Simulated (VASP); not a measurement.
A run of VASP 6.6.1 is set up as follows.

The input POSCAR:

```
LiMg
1.0
    3.2952320675      0.0000000000      0.0000000000
    0.0000000000      3.2952320675      0.0000000000
    0.0000000000      0.0000000000      3.2944845541
Li Mg
1 1
Direct
    0.0000000000      0.0000000000      0.0000000000
    0.5000000000      0.5000000000      0.5000000000
```

The input INCAR.step1:

```
PREC = Accurate ; ENCUT = 520
ISMEAR = 0 ; SIGMA = 0.1
LREAL = F ; LASPH = T
NELM = 80 ; NBANDS = 10
GGA = PE ; ALGO = Normal
EDIFF = 1E-4 ; LWAVE = T
LCHARG = F
```

Contents of INCAR.step2:

```
PREC = Accurate ; ENCUT = 520
EDIFF = 1E-7 ; ISMEAR = 0
SIGMA = 0.1 ; LREAL = F
LASPH = T ; NELM = 80
ALGO = Normal ; ISIF = 2
LWAVE = F ; LCHARG = F
METAGGA = R2SCAN ; LMIXTAU = T
NBANDS = 10 ; ISTART = 1
```

The input KPOINTS:

```
regular mesh
0
Gamma
  12 12 12
```

Potentials or basis: VASP PAW PBE potentials, release 64 (Li_sv, Mg).

Launch:

```sh
$ cat potpaw_PBE.64/Li_sv/POTCAR potpaw_PBE.64/Mg/POTCAR > POTCAR
$ cp INCAR.step1 INCAR
$ mpirun -np 1 vasp_std > vasp.out
$ cp INCAR.step2 INCAR
$ mpirun -np 1 vasp_std > vasp.out
```

Q: Predict the band gap on the k mesh.

A: Zero (an odd number of electrons rules out a gap without spin polarisation).

The r2SCAN single point behind this (2 atoms in its input) took 3.5 min (wall time) on one MPI rank of AMD EPYC 7R13. The host was shared with other jobs.
